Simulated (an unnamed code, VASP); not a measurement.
# GeS in two plane-wave programs, part 2 of 2

Aim: how closely do two programs agree when they are given the same cell, functional and k mesh? Of the first pair: The structure shown is the start of the unnamed-code relaxation below; VASP solves that cell, so the two are compared at the walk's first step.

VASP 6.6.1 and the unnamed code.

So far: The structure; the unnamed code: relaxation, PBEsol with D3(BJ); VASP: single point, PBEsol with D3(BJ), start cell, pair 1.

## Step 3: VASP: single point, PBEsol with D3(BJ), start cell, pair 1 (continued)

Level of this step: PBEsol with D3(BJ); plane waves and PAW (S, Ge_d) (VASP).

Numbers of over 12 decimals in the logs are rounded to 6 here.

Parts of OUTCAR (step 3):

```text
ion  position               nearest neighbor table
   1  0.854  0.250  0.491-   7 2.42   8 2.42   8 2.42
   2  0.646  0.750  0.991-   8 2.42   7 2.42   7 2.42
   3  0.354  0.250  0.009-   5 2.42   6 2.42   6 2.42
   4  0.146  0.750  0.509-   6 2.42   5 2.42   5 2.42
   5  0.117  0.250  0.112-   3 2.42   4 2.42   4 2.42
   6  0.383  0.750  0.612-   4 2.42   3 2.42   3 2.42
   7  0.617  0.250  0.388-   1 2.42   2 2.42   2 2.42
   8  0.883  0.750  0.888-   2 2.42   1 2.42   1 2.42

  LATTYP: Found a simple orthorhombic cell.
 ALAT       =     3.6199180000
 B/A-ratio  =     1.1027573000
 C/A-ratio  =     2.7703152392

 Subroutine GETGRP returns: Found  8 space group operations
 (whereof  2 operations were pure point group operations)

The static configuration has the point symmetry S_2 .
 The point group associated with its full space group is D_2h.

 Found    405 irreducible k-points:

   k-points           NKPTS =    405   k-points in BZ     NKDIM =    405   number of bands    NBANDS=     49

   dimension x,y,z NGX =    70 NGY =   24 NGZ =   28
   dimension x,y,z NGXF=   140 NGYF=   48 NGZF=   56

   ENCUT  =  410.0 eV  30.13 Ry    5.49 a.u.  16.56  5.98  6.59*2*pi/ulx,y,z

   NELECT =      80.0000    total number of electrons

 k-points in reciprocal lattice and weights: Automatic mesh
   0.00000000  0.00000000  0.00000000       0.000
   0.12500000  0.00000000  0.00000000       0.001
   0.25000000  0.00000000  0.00000000       0.001
   0.37500000  0.00000000  0.00000000       0.001
   0.50000000  0.00000000  0.00000000       0.000
   0.00000000  0.06250000  0.00000000       0.001
   0.12500000  0.06250000  0.00000000       0.002
   0.25000000  0.06250000  0.00000000       0.002
   0.37500000  0.06250000  0.00000000       0.002
[...]
0.37500000  0.50000000  0.50000000       0.001
   0.50000000  0.50000000  0.50000000       0.000

 average (electrostatic) potential at core
       1 -85.3911       2 -85.3911       3 -85.3911       4 -85.3911       5 -72.4979
       6 -72.4979       7 -72.4979       8 -72.4979

 E-fermi :   6.7580

 k-point     1 :       0.0000    0.0000    0.0000
  band No.  band energies     occupation
    ...
     36       4.0981      2.00000
     37       4.5078      2.00000
     38       5.3160      2.00000
     39       5.3796      2.00000
     40       6.0371      2.00000
     41       6.9964      0.00000
     42       9.0061      0.00000
     43       9.2010      0.00000
     44       9.5710      0.00000
     45       9.6082      0.00000
    ...

 k-point     2 :       0.1250    0.0000    0.0000
  band No.  band energies     occupation
    ...
     36       4.0535      2.00000
     37       4.4800      2.00000
     38       5.0222      2.00000
     39       5.4183      2.00000
     40       6.0287      2.00000
     41       7.3330      0.00000
     42       8.9148      0.00000
     43       9.0780      0.00000
     44       9.6303      0.00000
     45       9.7513      0.00000
    ...

 k-point     3 :       0.2500    0.0000    0.0000
  band No.  band energies     occupation
    ...
     36       3.9346      2.00000
     37       4.3995      2.00000
     38       4.4796      2.00000
     39       5.5229      2.00000
     40       5.9958      2.00000
     41       7.9979      0.00000
     42       8.7658      0.00000
     43       8.8882      0.00000
     44       9.6489      0.00000
     45      10.0114      0.00000
    ...

 Edisp (eV)   -2.40286

  Total       1.27014     1.32182     1.20602     0.00000    -0.00000     0.00000
  in kB      14.04291    14.61432    13.33402     0.00000    -0.00000     0.00000
  external pressure =       14.00 kB  Pullay stress =        0.00 kB

  energy-cutoff  :      410.00
  volume of cell :      144.91
      direct lattice vectors                 reciprocal lattice vectors
    10.028314000  0.000000000  0.000000000     0.099717659  0.000000000  0.000000000
     0.000000000  3.619918000  0.000000000     0.000000000  0.276249352  0.000000000
     0.000000000  0.000000000  3.991891000     0.000000000  0.000000000  0.250507842

 POSITION                                       TOTAL-FORCE (eV/Angst)
 -----------------------------------------------------------------------------------
      8.56724      0.90498      1.96142         0.065328      0.000000     -0.068466
      6.47523      2.71494      3.95736        -0.065328      0.000000     -0.068466
      3.55308      0.90498      0.03453         0.065328      0.000000      0.068466
      1.46108      2.71494      2.03047        -0.065328      0.000000      0.068466
      1.16856      0.90498      0.44661        -0.098384     -0.000000     -0.081717
      3.84560      2.71494      2.44256         0.098384      0.000000     -0.081717
      6.18272      0.90498      1.54934        -0.098384      0.000000      0.081717
      8.85975      2.71494      3.54528         0.098384     -0.000000      0.081717
 -----------------------------------------------------------------------------------
    total drift:                                0.000157      0.001009      0.000255

  FREE ENERGIE OF THE ION-ELECTRON SYSTEM (eV)
  ---------------------------------------------------
  free  energy   TOTEN  =       -41.9397830145 eV

  energy  without entropy=      -41.9397830145  energy(sigma->0) =      -41.93978301

 total charge
# of ion       s       p       d       tot
------------------------------------------
    1        1.350   2.332   0.000   3.683
    2        1.350   2.332   0.000   3.683
    3        1.350   2.332   0.000   3.683
    4        1.350   2.332   0.000   3.683
    5        1.301   0.841  10.061  12.203
    6        1.301   0.841  10.061  12.203
    7        1.301   0.841  10.061  12.203
    8        1.301   0.841  10.061  12.203
--------------------------------------------------
tot         10.605  12.695  40.245  63.545

[... 3 further parts left out ...]
```

The run ends at a pressure of 1.40 GPa, with forces up to 0.13 eV/Å.

## Step 4: Differences

Known differences besides the potentials themselves: the cutoff is 420 eV in the unnamed code and 410 eV in VASP; the unnamed code makes its cores anew for this functional, VASP keeps those of its PBE data sets. Total energies have different zeros and are not compared.

Forces (eV/Å; atoms numbered as in POSCAR):

| atom | unnamed code x, y, z | VASP x, y, z |
| --- | --- | --- |
| S1 | 0.066, 0.000, -0.069 | 0.065, 0.000, -0.068 |
| S2 | -0.066, 0.000, -0.069 | -0.065, 0.000, -0.068 |
| S3 | 0.066, 0.000, 0.069 | 0.065, 0.000, 0.068 |
| S4 | -0.066, 0.000, 0.069 | -0.065, 0.000, 0.068 |
| Ge5 | -0.103, 0.000, -0.080 | -0.098, 0.000, -0.082 |
| Ge6 | 0.103, 0.000, -0.080 | 0.098, 0.000, -0.082 |
| Ge7 | -0.103, 0.000, 0.080 | -0.098, 0.000, 0.082 |
| Ge8 | 0.103, 0.000, 0.080 | 0.098, 0.000, 0.082 |

The forces differ by 1.9 meV/Å r.m.s., which is 3.0 % of the r.m.s. force of 0.065 eV/Å (both taken over all components).

## Step 5: unnamed code: relaxation, PBEsol with D3(BJ)

This run makes the geometry at which the two programs are then compared.

The structure compared here is the end of the unnamed-code relaxation.

This is the run of step 2 again, met here at its other cell.

## Step 6: VASP: single point, PBEsol with D3(BJ), cell relaxed in part, pair 2

The same cell, functional, mesh and smearing now go to VASP, with its own data sets.

Input file INCAR:

```
SYSTEM = GeS
PREC = Accurate
ENCUT = 500
EDIFF = 1E-06
NELM = 120
ISMEAR = 0
SIGMA = 0.02
LREAL = .FALSE.
ALGO = Normal
GGA = PS
IVDW = 12
NBANDS = 49
LORBIT = 11
LWAVE = .FALSE.
LCHARG = .FALSE.
ISIF = 2
LASPH = .TRUE.
GGA_COMPAT = .FALSE.
EFERMI = MIDGAP
KPAR = 2
```

Input file POSCAR:

```
GeS
1.0
   10.0333527411      0.0000000000      0.0000000000
    0.0000000000      3.6352897026      0.0000000000
    0.0000000000      0.0000000000      3.9730148115
S Ge
4 4
Direct
    0.8548979181      0.2500000000      0.4903004156
    0.6451020819      0.7500000000      0.9903004156
    0.3548979181      0.2500000000      0.0096995844
    0.1451020819      0.7500000000      0.5096995844
    0.1157909119      0.2500000000      0.1083711434
    0.3842090881      0.7500000000      0.6083711434
    0.6157909119      0.2500000000      0.3916288566
    0.8842090881      0.7500000000      0.8916288566
```

Input file KPOINTS:

```
Automatic mesh
0
Gamma
8 16 16
0 0 0
```

PAW data sets: S and Ge_d (PBE family, release 64).

Started as:

```console
mpirun -np 2 vasp_std
```

The program printed:

```text
[banner, memory and clock lines left out]
running    2 mpi-ranks, on    1 nodes
[...]
[... a notice as in an earlier step ...]

 LDA part: xc-table for (Slater+PW92), standard interpolation
 POSCAR, INCAR and KPOINTS ok, starting setup
[...]
entering main loop
       N       E                     dE             d eps       ncg     rms          rms(c)
DAV:   1     0.930242092189E+03    0.93024E+03   -0.35124E+04 50320   0.376E+03
DAV:   2     0.151302964499E+03   -0.77894E+03   -0.74548E+03 39698   0.999E+02
DAV:   3    -0.241531987308E+02   -0.17546E+03   -0.16683E+03 44881   0.237E+02
DAV:   4    -0.396118531310E+02   -0.15459E+02   -0.15121E+02 48844   0.750E+01
[...]
DAV:  10    -0.395455869762E+02   -0.47217E-04   -0.53022E-04 51859   0.131E-01    0.585E-02
DAV:  11    -0.395456000420E+02   -0.13066E-04   -0.43584E-05 51308   0.411E-02    0.155E-02
DAV:  12    -0.395455996111E+02    0.43088E-06   -0.94678E-06 44988   0.161E-02
   1 F= -.41948465E+02 E0= -.41948465E+02  d E =-.857946E-55
```

OUTCAR, selected parts (step 6):

```text
 Edisp (eV)   -2.40287

  Total       0.89907     0.88875     0.94447     0.00000    -0.00000     0.00000
  in kB       9.94029     9.82622    10.44220     0.00000    -0.00000     0.00000
  external pressure =       10.07 kB  Pullay stress =        0.00 kB

 POSITION                                       TOTAL-FORCE (eV/Angst)
 -----------------------------------------------------------------------------------
      8.57749      0.90882      1.94797         0.000409     -0.000000      0.000841
      6.47254      2.72647      3.93448        -0.000409     -0.000000      0.000841
      3.56082      0.90882      0.03854         0.000409      0.000000     -0.000841
      1.45586      2.72647      2.02504        -0.000409      0.000000     -0.000841
      1.16177      0.90882      0.43056         0.003116      0.000000     -0.001451
      3.85491      2.72647      2.41707        -0.003116     -0.000000     -0.001451
      6.17845      0.90882      1.55595         0.003116      0.000000      0.001451
      8.87158      2.72647      3.54245        -0.003116      0.000000      0.001451
 -----------------------------------------------------------------------------------
    total drift:                                0.000000      0.000000      0.000000

  FREE ENERGIE OF THE ION-ELECTRON SYSTEM (eV)
  ---------------------------------------------------
  free  energy   TOTEN  =       -41.9484647515 eV

  energy  without entropy=      -41.9484647515  energy(sigma->0) =      -41.94846475

[... 1 part as in an earlier step ...]

[... 2 further parts left out ...]
[key lines of the parts left out:]
E-fermi :   6.7282
```

The run ends at a pressure of 1.01 GPa, with forces up to 0.0034 eV/Å.

## Step 7: Side by side

What differs besides the data sets and the points named for the pairs above, as far as they apply: the cutoff is 420 eV in the unnamed code and 500 eV in VASP; the unnamed code's pressure holds a Pulay correction, VASP's none. Total energies have different zeros and are not compared.

Both answers:

| quantity | unnamed code | VASP | difference |
| --- | --- | --- | --- |
| pressure (GPa) | 1.02 | 1.01 | +0.01 |
| gap on the k mesh (eV) | 0.436 | 0.431 | +0.005 |

The largest component of a force difference here is 3 meV/Å. A gap on the mesh is an upper bound, since the band edges may lie between its points.

## Step 8: What came out

* r.m.s. force difference (single point, PBEsol with D3(BJ), start cell, pair 1): 1.9 meV/Å
* difference in gap on the k mesh (single point, PBEsol with D3(BJ), cell relaxed in part, pair 2): 0.0046 eV

In words: The r.m.s. force difference is 1.9 meV/Å (single point, PBEsol with D3(BJ), start cell, pair 1), within the 12 meV/Å picked in this series as the mark of a large difference. Such differences can come from data sets, numerical settings and the points named under the comparisons, not from the functional's error against experiment.

[Lines on the potential files, build, host, timing and source positions are cut from VASP's logs without a mark.]

[Logs are printed without paths, hosts, clocks, repeated set-up lines and the standing remarks that a program may print on its own settings, such as how far it seeks lower states.]

[Hosts, paths, dates, database ids (printed as entryN), source tags and the programs' standing remarks are cut or masked in the printed files.]

[VASP runs that did not converge can be left out without a line of their own.]
